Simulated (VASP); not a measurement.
# ScPd3: the relaxed cell at several levels

Which functional gives the lattice of ScPd3 as experiment finds it, and is a dearer one worth its cost? The levels: PBEsol, LDA, PBE, r2SCAN and PBEsol + D3(BJ). The start is a cell from a database of measured crystal structures.

Calculated with VASP 6.6.1; PBEsol; plane waves and PAW (Sc_sv, Pd), in the first sound run; inputs show where later runs differ.

Report form: the programs' logs are mostly left out.

## (1) Starting point

Before any relaxation, the start is as follows. Symmetry: Pm-3m, No. 221, cubic system. The conventional cell has a = 3.982 Å, b = 3.982 Å, c = 3.982 Å, α = 90.00°, β = 90.00°, γ = 90.00°. Sc has 12 Pd at 2.82 Å nearest. Pd has 4 Sc at 2.82 Å and 8 Pd at 2.82 Å nearest. Farther neighbours are not listed.

Structure file:

```
Sc Pd
1.0
     3.98200    0.00000    0.00000
     0.00000    3.98200    0.00000
     0.00000    0.00000    3.98200
Sc Pd
1 3
Cartesian
  0.0000 0.0000 0.0000
  0.0000 1.9910 1.9910
  1.9910 0.0000 1.9910
  1.9910 1.9910 0.0000
```

## (2) Relaxation with PBEsol

The start need not lie at this functional's minimum. ISIF = 3 frees volume, shape and positions, and EDIFFG sets the threshold on forces and stress at which the search stops. PBEsol restores the gradient expansion of exchange and is tuned for the cells of solids.

Contents of INCAR:

```
SYSTEM = ScPd3
PREC = Accurate
ENCUT = 520
EDIFF = 1E-06
NELM = 100
ISMEAR = -1
SIGMA = 0.05
LREAL = .FALSE.
ALGO = Normal
GGA = PS
NBANDS = 26
LASPH = .TRUE.
LORBIT = 11
LWAVE = .FALSE.
LCHARG = .FALSE.
KPAR = 2
IBRION = 2
NSW = 60
ISIF = 3
EDIFFG = -0.01
```

Contents of POSCAR:

```
ScPd3
1.0
    3.9820000000      0.0000000000      0.0000000000
    0.0000000000      3.9820000000      0.0000000000
    0.0000000000      0.0000000000      3.9820000000
Sc Pd
1 3
Direct
    0.0000000000      0.0000000000      0.0000000000
    0.0000000000      0.5000000000      0.5000000000
    0.5000000000      0.0000000000      0.5000000000
    0.5000000000      0.5000000000      0.0000000000
```

Contents of KPOINTS:

```
Automatic mesh
0
Gamma
5 5 5
0 0 0
```

The projector-augmented-wave data sets are Sc_sv and Pd (PBE family, release 64).

Launch:

```bash
$ mpirun -np 2 vasp_std
```

The job ended after 29 s (2 MPI ranks of AMD EPYC 7R43, shared host; peak memory 0.27 GiB; 56 s of CPU time).

This run has no spin polarisation. Its electron count is odd, so without a moment it is a metal by construction. The k-mesh is coarse for a metal. The PAW data sets were made with PBE, which is usual practice but a small mismatch for other functionals. The run keeps the 48 symmetry operations of its start, so it cannot find a distortion of lower symmetry.

Relaxation path:

| step | energy less that of the first step (eV) | largest force (eV/Å) | pressure (GPa) | volume (Å³) |
| --- | --- | --- | --- | --- |
| 1 | 0.0000 | 0.0000 | -5.13 | 63.14 |
| 2 | 0.0232 | 0.0000 | 7.72 | 58.64 |
| 3 | -0.0337 | 0.0000 | -0.05 | 61.12 |

| conventional cell, symmetrised | before | after | change |
| --- | --- | --- | --- |
| a (Å) | 3.982 | 3.939 | -1.1 % |
| b (Å) | 3.982 | 3.939 | -1.1 % |
| c (Å) | 3.982 | 3.939 | -1.1 % |
| volume (Å³/atom) | 15.78 | 15.28 | -3.2 % |

Final coordinates:

```
Sc Pd
1.0
     3.93902    0.00000    0.00000
     0.00000    3.93902    0.00000
     0.00000    0.00000    3.93902
Sc Pd
1 3
Direct
  0.00000 0.00000 0.00000
  0.00000 0.50000 0.50000
  0.50000 0.00000 0.50000
  0.50000 0.50000 0.00000
```

Numbers from this step:

* electrons: 41
* bands: 26
* irreducible k-points: 10
* symmetry operations: 48
* free energy (TOTEN): -27.98 eV
* energy at zero smearing: -27.97 eV
* Fermi energy: 8.552 eV
* pressure: -0.04765 GPa
* metallic: yes
* SCF cycles over all ionic steps: 30

It ends with forces that vanish by symmetry and a pressure of -0.05 GPa. The volume lies -3.2 % from that of the database's start, which holds the thermal and zero-point expansion of its experiment. The conventional cell has a = 3.939 Å.

## (3) Relaxation with LDA

This step: LDA; plane waves and PAW (Sc_sv, Pd) (VASP 6.6.1).

LDA, the lowest rung, knows the local density alone.

Edit INCAR of step 2 so:

```diff
@@ -9,3 +9,3 @@
 ALGO = Normal
-GGA = PS
+GGA = CA
 NBANDS = 26
```

POSCAR is that of step 2.

KPOINTS is that of step 2.

Launch:

```bash
$ mpirun -np 2 vasp_std
```

The job ended after 30 s (2 MPI ranks; peak memory 0.25 GiB).

The PAW data sets were made with PBE, though LDA sets exist; this is a small mismatch.

The steps of the relaxation:

| step | energy less that of the first step (eV) | largest force (eV/Å) | pressure (GPa) | volume (Å³) |
| --- | --- | --- | --- | --- |
| 1 | 0.0000 | 0.0000 | -9.67 | 63.14 |
| 2 | 0.1300 | 0.0000 | 18.57 | 54.82 |
| 3 | -0.1177 | 0.0000 | -0.23 | 59.53 |
| 4 | -0.1177 | 0.0000 | -0.01 | 59.46 |

| conventional cell, symmetrised | before | after | change |
| --- | --- | --- | --- |
| a (Å) | 3.982 | 3.903 | -2.0 % |
| b (Å) | 3.982 | 3.903 | -2.0 % |
| c (Å) | 3.982 | 3.903 | -2.0 % |
| volume (Å³/atom) | 15.78 | 14.87 | -5.8 % |

The relaxed structure:

```cif
data_structure
_symmetry_space_group_name_H-M 'P 1'
_symmetry_Int_Tables_number 1
_cell_length_a 3.9031
_cell_length_b 3.9031
_cell_length_c 3.9031
_cell_angle_alpha 90.000
_cell_angle_beta 90.000
_cell_angle_gamma 90.000
_cell_volume 59.46
loop_
_atom_site_label
_atom_site_type_symbol
_atom_site_fract_x
_atom_site_fract_y
_atom_site_fract_z
_atom_site_occupancy
Sc1 Sc 0.00000 0.00000 0.00000 1
Pd2 Pd 0.00000 0.50000 0.50000 1
Pd3 Pd 0.50000 0.00000 0.50000 1
Pd4 Pd 0.50000 0.50000 0.00000 1
```

This step gave:

| Quantity | Value |
| --- | --- |
| free energy (TOTEN) | -29.94 eV |
| energy at zero smearing | -29.93 eV |
| Fermi energy | 8.770 eV |
| pressure | -0.005775 GPa |
| SCF cycles over all ionic steps | 38 |

It ends at 14.87 Å³/atom, -5.8 % from the start, with -0.01 GPa left. The conventional cell has a = 3.903 Å.

## (4) Relaxation with PBE

This step: PBE; plane waves and PAW (Sc_sv, Pd) (VASP 6.6.1).

PBE, the usual starting point, adds the gradient of the density.

Edit INCAR of step 3 so:

```diff
@@ -9,3 +9,3 @@
 ALGO = Normal
-GGA = CA
+GGA = PE
 NBANDS = 26
```

POSCAR is that of step 3.

KPOINTS is that of step 3.

Launch:

```bash
$ mpirun -np 2 vasp_std
```

Elapsed: 29 s, on 2 MPI ranks; peak memory 0.28 GiB; 55 s of CPU time.

Relaxation path:

| step | energy less that of the first step (eV) | largest force (eV/Å) | pressure (GPa) | volume (Å³) |
| --- | --- | --- | --- | --- |
| 1 | 0.0000 | 0.0000 | 2.45 | 63.14 |
| 2 | 0.0022 | 0.0000 | -2.57 | 65.37 |
| 3 | -0.0077 | 0.0000 | -0.07 | 64.17 |

| conventional cell, symmetrised | before | after | change |
| --- | --- | --- | --- |
| a (Å) | 3.982 | 4.004 | +0.5 % |
| b (Å) | 3.982 | 4.004 | +0.5 % |
| c (Å) | 3.982 | 4.004 | +0.5 % |
| volume (Å³/atom) | 15.78 | 16.04 | +1.6 % |

Final coordinates:

```xyz
4
Lattice="4.0035 0.0000 0.0000 0.0000 4.0035 0.0000 0.0000 0.0000 4.0035" Properties=species:S:1:pos:R:3 pbc="T T T"
Sc    0.0000    0.0000    0.0000
Pd    0.0000    2.0018    2.0018
Pd    2.0018    0.0000    2.0018
Pd    2.0018    2.0018    0.0000
```

It ends at 16.04 Å³/atom, +1.6 % from the start, with -0.07 GPa left. The conventional cell has a = 4.004 Å.

## (5) Relaxation with r2SCAN

This step: r2SCAN; plane waves and PAW (Sc_sv, Pd) (VASP 6.6.1).

r2SCAN adds the kinetic-energy density, costs more than a GGA and is run with LASPH.

Edit INCAR of step 4 so:

```diff
@@ -9,5 +9,5 @@
 ALGO = Normal
-GGA = PE
+METAGGA = R2SCAN
+LASPH = .TRUE.
 NBANDS = 26
-LASPH = .TRUE.
 LORBIT = 11
```

POSCAR is that of step 4.

KPOINTS is that of step 4.

Launch:

```bash
$ mpirun -np 2 vasp_std
```

It took 1.7 min on 2 MPI ranks; peak memory 0.29 GiB.

Relaxation path:

| step | energy less that of the first step (eV) | largest force (eV/Å) | pressure (GPa) | volume (Å³) |
| --- | --- | --- | --- | --- |
| 1 | 0.0000 | 0.0000 | -0.64 | 63.14 |
| 2 | 0.0003 | 0.0000 | 0.82 | 62.56 |
| 3 | -0.0005 | 0.0000 | -0.01 | 62.87 |

| conventional cell, symmetrised | before | after | change |
| --- | --- | --- | --- |
| a (Å) | 3.982 | 3.976 | -0.1 % |
| b (Å) | 3.982 | 3.976 | -0.1 % |
| c (Å) | 3.982 | 3.976 | -0.1 % |
| volume (Å³/atom) | 15.78 | 15.72 | -0.4 % |

The relaxed structure:

```xyz
4
Lattice="3.9764 0.0000 0.0000 0.0000 3.9764 0.0000 0.0000 0.0000 3.9764" Properties=species:S:1:pos:R:3 pbc="T T T"
Sc    0.0000    0.0000    0.0000
Pd    0.0000    1.9882    1.9882
Pd    1.9882    0.0000    1.9882
Pd    1.9882    1.9882    0.0000
```

It ends at 15.72 Å³/atom, -0.4 % from the start, with -0.01 GPa left. The conventional cell has a = 3.976 Å.

## (6) Relaxation with PBEsol + D3(BJ)

This step: PBEsol with D3(BJ); plane waves and PAW (Sc_sv, Pd) (VASP 6.6.1).

A dispersion term adds the long-range attraction that semilocal functionals lack. D3 with Becke-Johnson damping keeps a finite attraction at short range.

Edit INCAR of step 5 so:

```diff
@@ -9,5 +9,6 @@
 ALGO = Normal
-METAGGA = R2SCAN
+GGA = PS
+IVDW = 12
+NBANDS = 26
 LASPH = .TRUE.
-NBANDS = 26
 LORBIT = 11
```

POSCAR is that of step 5.

KPOINTS is that of step 5.

Launch:

```bash
$ mpirun -np 2 vasp_std
```

It took 44 s on 2 MPI ranks; peak memory 0.31 GiB; 82 s of CPU time.

Dispersion corrections of this kind ignore metallic screening and tend to overbind metals.

It ends at 14.71 Å³/atom, -6.8 % from the start, with -0.03 GPa left. The conventional cell has a = 3.890 Å. Against plain PBEsol, the dispersion term moves a by -1.2 %.

## (7) The cells as a table

This step: relaxed cells at several levels; plane waves and PAW (VASP 6.6.1).

No new run; the numbers come from the runs before.

Lengths are those of the conventional cell; cost is the wall time of each run, as given at its step, times its ranks, without the set-up around it. Results by level, by row:

| level | volume (Å³/atom) | change from the start (%) | a (Å) | cost (core minutes) |
| --- | --- | --- | --- | --- |
| PBEsol | 15.28 | -3.2 | 3.939 | 0.967 |
| LDA | 14.87 | -5.8 | 3.903 | 1 |
| PBE | 16.04 | 1.6 | 4.004 | 0.967 |
| r2SCAN | 15.72 | -0.4 | 3.976 | 3.43 |
| PBEsol + D3(BJ) | 14.71 | -6.8 | 3.89 | 1.47 |

## (8) Summary of results

| Item | Value |
| --- | --- |
| volume, PBEsol | 15.28 Å³/atom |
| volume, LDA | 14.87 Å³/atom |
| volume, PBE | 16.04 Å³/atom |
| volume, r2SCAN | 15.72 Å³/atom |
| volume, PBEsol + D3(BJ) | 14.71 Å³/atom |

For ScPd3 the levels give volumes between 14.71 Å³/atom (PBEsol + D3(BJ)) and 16.04 Å³/atom (PBE), a spread of 9.0 %, while the cost of the finished runs spans a factor of 3.6. Against the volume of the start, a cell from experiment, r2SCAN comes nearest (-0.4 %) and PBEsol + D3(BJ) lies farthest (-6.8 %); thermal expansion is in that cell alone. Within 2 % of it: PBE and r2SCAN. The costs hold the number of ionic steps as well as the price of the functional. Adding D3(BJ) to PBEsol changes the volume by -3.7 % (a by -1.2 %). Pairwise corrections of the D and TS kind ignore the screening in a metal, so they may overbind here. Within 0.02 Å all end in space group Pm-3m; the runs can't lower the symmetry of the start. The k-sampling is coarse for a metal, so the Fermi level, pressures and the shape of the cell carry errors. Each is a single relaxation on the plane waves of the start cell, so larger changes of volume carry a basis-set error that was not tested here. Zero-point and thermal expansion are not included.

[Lines on the potential files, build, host, timing and source positions are cut from VASP's logs without a mark.]

[Logs are printed without paths, hosts, clocks, repeated set-up lines and the standing remarks that a program may print on its own settings, such as how far it seeks lower states.]

[Hosts, paths, dates, database ids (printed as entryN), source tags and the programs' standing remarks are cut or masked in the printed files.]

[A measured line is paired with the nearest computed mode of its activity, which favours agreement.]

[In band tables of VASP the shares of atoms and orbitals are scaled to a sum of 1 inside the atoms' spheres.]
